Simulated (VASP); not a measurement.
# Lattice of CuSe2 across functionals and dispersion corrections

How close do the usual functionals, with and without dispersion, come to the cell of CuSe2? The levels: PBEsol, LDA, PBE, r2SCAN and PBEsol + D3(BJ). The start is a cell from a database of measured crystal structures.

Calculated with VASP 6.6.1; PBEsol, no spin polarisation; plane waves and PAW (Cu, Se), in the first sound run; inputs show where later runs differ.

This is a report of a sequence of runs, with most program output left out.

### Step 1. The starting structure

Before any relaxation, the start is as follows. The structure is orthorhombic, space group Pnnm (No. 58). Conventional cell: a = 5.025 Å, b = 6.194 Å, c = 3.745 Å, α = 90.00°, β = 90.00°, γ = 90.00°. Nearest to Cu lie 6 Se at 2.56 Å. Se has 1 Se at 2.33 Å and 3 Cu at 2.56 Å nearest. Farther neighbours and most contacts between anions are not listed.

Coordinates:

```
Cu Se
1.0
     5.02520    0.00000    0.00000
     0.00000    6.19410    0.00000
     0.00000    0.00000    3.74470
Cu Se
2 4
Cartesian
  0.0000 0.0000 0.0000
  2.5126 3.0970 1.8723
  4.1031 3.8100 0.0000
  0.9221 2.3841 0.0000
  1.5905 5.4812 1.8723
  3.4347 0.7129 1.8723
```

### Step 2. Relaxation with PBEsol

The start need not lie at this functional's minimum. ISIF = 3 frees volume, shape and positions, and EDIFFG sets the threshold on forces and stress at which the search stops. PBEsol restores the gradient expansion of exchange and is tuned for the cells of solids.

INCAR reads:

```
SYSTEM = CuSe2
PREC = Accurate
ENCUT = 520
EDIFF = 1E-06
NELM = 100
ISMEAR = -1
SIGMA = 0.05
LREAL = .FALSE.
ALGO = Normal
GGA = PS
NBANDS = 29
LASPH = .TRUE.
LORBIT = 11
LWAVE = .FALSE.
LCHARG = .FALSE.
KPAR = 2
IBRION = 2
NSW = 60
ISIF = 3
EDIFFG = -0.01
```

POSCAR reads:

```
CuSe2
1.0
    5.0252000000      0.0000000000      0.0000000000
    0.0000000000      6.1941000000      0.0000000000
    0.0000000000      0.0000000000      3.7447000000
Cu Se
2 4
Direct
    0.0000000000      0.0000000000      0.0000000000
    0.5000000000      0.5000000000      0.5000000000
    0.8165000000      0.6151000000      0.0000000000
    0.1835000000      0.3849000000      0.0000000000
    0.3165000000      0.8849000000      0.5000000000
    0.6835000000      0.1151000000      0.5000000000
```

KPOINTS reads:

```
Automatic mesh
0
Gamma
4 3 5
0 0 0
```

The projector-augmented-wave data sets are Cu and Se (PBE family, release 64).

Started as:

```bash
> mpirun -np 2 vasp_std
```

The job ended after 1.9 min (2 MPI ranks of AMD EPYC 9R45, shared host; peak memory 0.46 GiB).

This run has no spin polarisation, although Cu can carry a moment. The k-mesh is coarse for a metal. The PAW data sets were made with PBE, which is usual practice but a small mismatch for other functionals. The run keeps the 8 symmetry operations of its start, so it cannot find a distortion of lower symmetry.

Step by step:

```
step  energy less that of the first step (eV)  largest force (eV/Å)  pressure (GPa)  volume (Å³)
   1                                   0.0000                0.5027           -1.72       116.56
   2                                  -0.0528                0.1610            0.00       113.07
   3                                  -0.0540                0.0946            0.34       112.36
   4                                  -0.0562                0.0062           -0.05       112.90
   5                                  -0.0562                0.0170           -0.15       112.96
   6                                  -0.0573                0.0133            0.03       112.92
   7                                  -0.0575                0.0128           -0.02       112.89
   8                                  -0.0575                0.0130            0.01       112.89
   9                                  -0.0575                0.0131           -0.12       112.89
  10                                  -0.0575                0.0132            0.00       112.88
  11                                  -0.0575                0.0089            0.09       112.89
  12                                  -0.0575                0.0082           -0.01       112.90
```

```
conventional cell, symmetrised  before  after  change
                         a (Å)   5.025  4.968  -1.1 %
                         b (Å)   6.194  6.125  -1.1 %
                         c (Å)   3.745  3.711  -0.9 %
              volume (Å³/atom)   19.43  18.82  -3.1 %
```

The atoms that moved most (Å, as changes of fractional coordinates times the final cell):

```
atom      dx      dy     dz  length
 Se3  -0.034   0.016  0.000   0.038
 Se5  -0.034  -0.016  0.000   0.038
 Se6   0.034   0.016  0.000   0.038
 Se4   0.034  -0.016  0.000   0.038
```

Final coordinates:

```xyz
6
Lattice="4.9675 0.0000 0.0000 0.0000 6.1247 0.0000 0.0000 0.0000 3.7108" Properties=species:S:1:pos:R:3 pbc="T T T"
Cu    0.0000    0.0000    0.0000
Cu    2.4838    3.0624    1.8554
Se    4.0216    3.7832    0.0000
Se    0.9459    2.3415    0.0000
Se    1.5379    5.4039    1.8554
Se    3.4296    0.7208    1.8554
```

Numbers from this step:

```
electrons                       : 46
bands                           : 29
irreducible k-points            : 18
symmetry operations             : 8
free energy (TOTEN)             : -24.75 eV
energy at zero smearing         : -24.74 eV
Fermi energy                    : 5.312 eV
pressure                        : -0.01059 GPa
metallic                        : yes
SCF cycles over all ionic steps : 83
```

It ends with a largest force of 0.008 eV/Å and a pressure of -0.01 GPa. The volume lies -3.1 % from that of the database's start, which holds the thermal and zero-point expansion of its experiment. The conventional cell has a = 4.968, b = 6.125 and c = 3.711 Å.

### Step 3. Relaxation with LDA

This step: LDA, no spin polarisation; plane waves and PAW (Cu, Se) (VASP 6.6.1).

LDA, the lowest rung, knows the local density alone.

Changes to INCAR since step 2:

```diff
@@ -9,3 +9,3 @@
 ALGO = Normal
-GGA = PS
+GGA = CA
 NBANDS = 29
```

POSCAR is that of step 2.

KPOINTS is that of step 2.

Started as:

```bash
> mpirun -np 2 vasp_std
```

It took 2.4 min on 2 MPI ranks; peak memory 0.38 GiB.

The PAW data sets were made with PBE, though LDA sets exist; this is a small mismatch.

The steps of the relaxation:

```
step  energy less that of the first step (eV)  largest force (eV/Å)  pressure (GPa)  volume (Å³)
   1                                   0.0000                0.5108           -3.90       116.56
   2                                  -0.1150                0.3766            1.35       108.75
   3                                  -0.1163                0.3910            0.93       109.39
   4                                  -0.1304                0.0728           -0.06       109.72
   5                                  -0.1315                0.0310            0.06       109.65
   6                                  -0.1329                0.0188           -0.01       109.75
   7                                  -0.1337                0.0108           -0.09       109.86
   8                                  -0.1338                0.0109           -0.06       109.91
   9                                  -0.1338                0.0113           -0.12       109.92
  10                                  -0.1338                0.0103            0.11       109.67
  11                                  -0.1338                0.0106           -0.02       109.83
  12                                  -0.1338                0.0101            0.06       109.79
  13                                  -0.1338                0.0106            0.06       109.81
  14                                  -0.1338                0.0106            0.02       109.82
  15                                  -0.1338                0.0045           -0.11       109.82
  16                                  -0.1338                0.0052           -0.05       109.82
```

```
conventional cell, symmetrised  before  after  change
                         a (Å)   5.025  4.929  -1.9 %
                         b (Å)   6.194  6.069  -2.0 %
                         c (Å)   3.745  3.671  -2.0 %
              volume (Å³/atom)   19.43  18.30  -5.8 %
```

The atoms that moved most (Å, as changes of fractional coordinates times the final cell):

```
atom      dx      dy     dz  length
 Se3  -0.038   0.024  0.000   0.045
 Se5  -0.038  -0.024  0.000   0.045
 Se4   0.038  -0.024  0.000   0.045
 Se6   0.038   0.024  0.000   0.045
```

The relaxed structure:

```cif
data_structure
_symmetry_space_group_name_H-M 'P 1'
_symmetry_Int_Tables_number 1
_cell_length_a 4.9293
_cell_length_b 6.0687
_cell_length_c 3.6711
_cell_angle_alpha 90.000
_cell_angle_beta 90.000
_cell_angle_gamma 90.000
_cell_volume 109.82
loop_
_atom_site_label
_atom_site_type_symbol
_atom_site_fract_x
_atom_site_fract_y
_atom_site_fract_z
_atom_site_occupancy
Cu1 Cu 0.00000 0.00000 0.00000 1
Cu2 Cu 0.50000 0.50000 0.50000 1
Se3 Se 0.80870 0.61906 0.00000 1
Se4 Se 0.19130 0.38094 0.00000 1
Se5 Se 0.30870 0.88094 0.50000 1
Se6 Se 0.69130 0.11906 0.50000 1
```

This step gave:

```yaml
free_energy_toten: -26.89 eV
energy_at_zero_smearing: -26.88 eV
fermi_energy: 5.478 eV
pressure: -0.05478 GPa
scf_cycles_over_all_ionic_steps: 113
```

It ends at 18.30 Å³/atom, -5.8 % from the start, with -0.05 GPa left. The conventional cell has a = 4.929, b = 6.069 and c = 3.671 Å.

### Step 4. Relaxation with PBE

This step: PBE, no spin polarisation; plane waves and PAW (Cu, Se) (VASP 6.6.1).

PBE, the usual starting point, adds the gradient of the density.

Changes to INCAR since step 3:

```diff
@@ -9,3 +9,3 @@
 ALGO = Normal
-GGA = CA
+GGA = PE
 NBANDS = 29
```

POSCAR is that of step 3.

KPOINTS is that of step 3.

Started as:

```bash
> mpirun -np 2 vasp_std
```

Wall time 2.2 min (2 MPI ranks); peak memory 0.45 GiB.

The steps of the relaxation:

```
step  energy less that of the first step (eV)  largest force (eV/Å)  pressure (GPa)  volume (Å³)
   1                                   0.0000                0.4768            2.65       116.56
   2                                  -0.0224                0.2199           -1.72       122.07
   3                                  -0.0402                0.0692           -0.03       119.79
   4                                  -0.0417                0.0584           -0.10       119.80
   5                                  -0.0442                0.0280           -0.01       119.81
   6                                  -0.0442                0.0234           -0.03       119.81
   7                                  -0.0444                0.0148            0.06       119.71
   8                                  -0.0445                0.0071            0.12       119.62
   9                                  -0.0446                0.0113            0.06       119.77
  10                                  -0.0446                0.0125           -0.01       119.82
  11                                  -0.0447                0.0037            0.01       119.84
```

```
conventional cell, symmetrised  before  after  change
                         a (Å)   5.025  5.048  +0.4 %
                         b (Å)   6.194  6.261  +1.1 %
                         c (Å)   3.745  3.792  +1.3 %
              volume (Å³/atom)   19.43  19.97  +2.8 %
```

The atoms that moved most (Å, as changes of fractional coordinates times the final cell):

```
atom      dx      dy     dz  length
 Se3  -0.028  -0.005  0.000   0.029
 Se6   0.028  -0.005  0.000   0.029
 Se5  -0.028   0.005  0.000   0.029
 Se4   0.028   0.005  0.000   0.029
```

The relaxed structure:

```xyz
6
Lattice="5.0475 0.0000 0.0000 0.0000 6.2612 0.0000 0.0000 0.0000 3.7919" Properties=species:S:1:pos:R:3 pbc="T T T"
Cu    0.0000    0.0000    0.0000
Cu    2.5238    3.1306    1.8959
Se    4.0928    3.8467    0.0000
Se    0.9547    2.4146    0.0000
Se    1.5691    5.5452    1.8959
Se    3.4785    0.7161    1.8959
```

It ends at 19.97 Å³/atom, +2.8 % from the start, with 0.01 GPa left. The conventional cell has a = 5.048, b = 6.261 and c = 3.792 Å.

### Step 5. Relaxation with r2SCAN

This step: r2SCAN, no spin polarisation; plane waves and PAW (Cu, Se) (VASP 6.6.1).

r2SCAN adds the kinetic-energy density, costs more than a GGA and is run with LASPH.

Changes to INCAR since step 4:

```diff
@@ -9,5 +9,5 @@
 ALGO = Normal
-GGA = PE
+METAGGA = R2SCAN
+LASPH = .TRUE.
 NBANDS = 29
-LASPH = .TRUE.
 LORBIT = 11
```

POSCAR is that of step 4.

KPOINTS is that of step 4.

Started as:

```bash
> mpirun -np 2 vasp_std
```

Wall time 9.2 min (2 MPI ranks); peak memory 0.47 GiB.

Relaxation path:

```
step  energy less that of the first step (eV)  largest force (eV/Å)  pressure (GPa)  volume (Å³)
   1                                   0.0000                0.1701            0.66       116.56
   2                                  -0.0018                0.0856           -0.63       117.91
   3                                  -0.0035                0.0548           -0.11       117.34
   4                                  -0.0040                0.0397           -0.04       117.20
   5                                  -0.0044                0.0288            0.08       116.93
   6                                  -0.0048                0.0136            0.08       117.05
   7                                  -0.0048                0.0072            0.04       117.11
   8                                  -0.0048                0.0150            0.05       117.23
   9                                  -0.0049                0.0065            0.09       117.16
  10                                  -0.0048                0.0150           -0.16       117.48
  11                                  -0.0049                0.0039           -0.02       117.29
```

```
conventional cell, symmetrised  before  after  change
                         a (Å)   5.025  5.028  +0.0 %
                         b (Å)   6.194  6.214  +0.3 %
                         c (Å)   3.745  3.754  +0.2 %
              volume (Å³/atom)   19.43  19.55  +0.6 %
```

The atoms that moved most (Å, as changes of fractional coordinates times the final cell):

```
atom      dx      dy     dz  length
 Se3  -0.014  -0.007  0.000   0.015
 Se6   0.014  -0.007  0.000   0.015
 Se5  -0.014   0.007  0.000   0.015
 Se4   0.014   0.007  0.000   0.015
```

The relaxed structure:

```cif
data_structure
_symmetry_space_group_name_H-M 'P 1'
_symmetry_Int_Tables_number 1
_cell_length_a 5.0277
_cell_length_b 6.2145
_cell_length_c 3.7539
_cell_angle_alpha 90.000
_cell_angle_beta 90.000
_cell_angle_gamma 90.000
_cell_volume 117.29
loop_
_atom_site_label
_atom_site_type_symbol
_atom_site_fract_x
_atom_site_fract_y
_atom_site_fract_z
_atom_site_occupancy
Cu1 Cu 0.00000 0.00000 0.00000 1
Cu2 Cu 0.50000 0.50000 0.50000 1
Se3 Se 0.81375 0.61404 0.00000 1
Se4 Se 0.18625 0.38596 0.00000 1
Se5 Se 0.31375 0.88596 0.50000 1
Se6 Se 0.68625 0.11404 0.50000 1
```

It ends at 19.55 Å³/atom, +0.6 % from the start, with -0.02 GPa left. The conventional cell has a = 5.028, b = 6.214 and c = 3.754 Å.

### Step 6. Relaxation with PBEsol + D3(BJ)

This step: PBEsol with D3(BJ), no spin polarisation; plane waves and PAW (Cu, Se) (VASP 6.6.1).

A dispersion term adds the long-range attraction that semilocal functionals lack. D3 with Becke-Johnson damping keeps a finite attraction at short range.

Changes to INCAR since step 5:

```diff
@@ -9,5 +9,6 @@
 ALGO = Normal
-METAGGA = R2SCAN
+GGA = PS
+IVDW = 12
+NBANDS = 29
 LASPH = .TRUE.
-NBANDS = 29
 LORBIT = 11
```

POSCAR is that of step 5.

KPOINTS is that of step 5.

Started as:

```bash
> mpirun -np 2 vasp_std
```

Run time: 3.2 min. Hardware: 2 MPI ranks; peak memory 0.47 GiB.

It ends at 18.10 Å³/atom, -6.8 % from the start, with -0.04 GPa left. The conventional cell has a = 4.922, b = 6.049 and c = 3.647 Å. Against plain PBEsol, the dispersion term moves a by -0.9 %, b by -1.2 % and c by -1.7 %.

### Step 7. The cells as a table

This step: relaxed cells at several levels; plane waves and PAW (VASP 6.6.1).

No new run; the numbers come from the runs before.

Lengths are those of the conventional cell; cost is the wall time of each run, as given at its step, times its ranks, without the set-up around it. Results by level, by row:

```
          level  volume (Å³/atom)  change from the start (%)  a (Å)  b (Å)  c (Å)  cost (core minutes)
         PBEsol             18.82                       -3.1  4.968  6.125  3.711                  3.7
            LDA              18.3                       -5.8  4.929  6.069  3.671                 4.87
            PBE             19.97                        2.8  5.048  6.261  3.792                 4.37
         r2SCAN             19.55                        0.6  5.028  6.214  3.754                 18.4
PBEsol + D3(BJ)              18.1                       -6.8  4.922  6.049  3.647                 6.33
```

### Step 8. Outcome

```yaml
volume_pbesol: 18.82 Å³/atom
volume_lda: 18.30 Å³/atom
volume_pbe: 19.97 Å³/atom
volume_r2scan: 19.55 Å³/atom
volume_pbesol_d3_bj: 18.10 Å³/atom
```

What this shows: For CuSe2 the levels give volumes between 18.10 Å³/atom (PBEsol + D3(BJ)) and 19.97 Å³/atom (PBE), a spread of 10.3 %, while the cost of the finished runs spans a factor of 5.0. Against the volume of the start, a cell from experiment, r2SCAN comes nearest (+0.6 %) and PBEsol + D3(BJ) lies farthest (-6.8 %); thermal expansion is in that cell alone. Within 2 % of it: r2SCAN. The costs hold the number of ionic steps as well as the price of the functional. Against the listed lengths the levels give a from -2.1 % to +0.4 %, b from -2.3 % to +1.1 % and c from -2.6 % to +1.3 %. Adding D3(BJ) to PBEsol changes the volume by -3.8 % (a by -0.9 %, b by -1.2 % and c by -1.7 %). Within 0.02 Å all end in space group Pnnm; the runs can't lower the symmetry of the start. The k-sampling is coarse for a metal, so the Fermi level, pressures and the shape of the cell carry errors. Magnetism was not tested. Each is a single relaxation on the plane waves of the start cell, so larger changes of volume carry a basis-set error that was not tested here. Zero-point and thermal expansion are not included.

[Lines on the potential files, build, host, timing and source positions are cut from VASP's logs without a mark.]

[Logs are printed without paths, hosts, clocks, repeated set-up lines and the standing remarks that a program may print on its own settings, such as how far it seeks lower states.]

[Hosts, paths, dates, database ids (printed as entryN), source tags and the programs' standing remarks are cut or masked in the printed files.]

[A measured line is paired with the nearest computed mode of its activity, which favours agreement.]

[In band tables of VASP the shares of atoms and orbitals are scaled to a sum of 1 inside the atoms' spheres.]
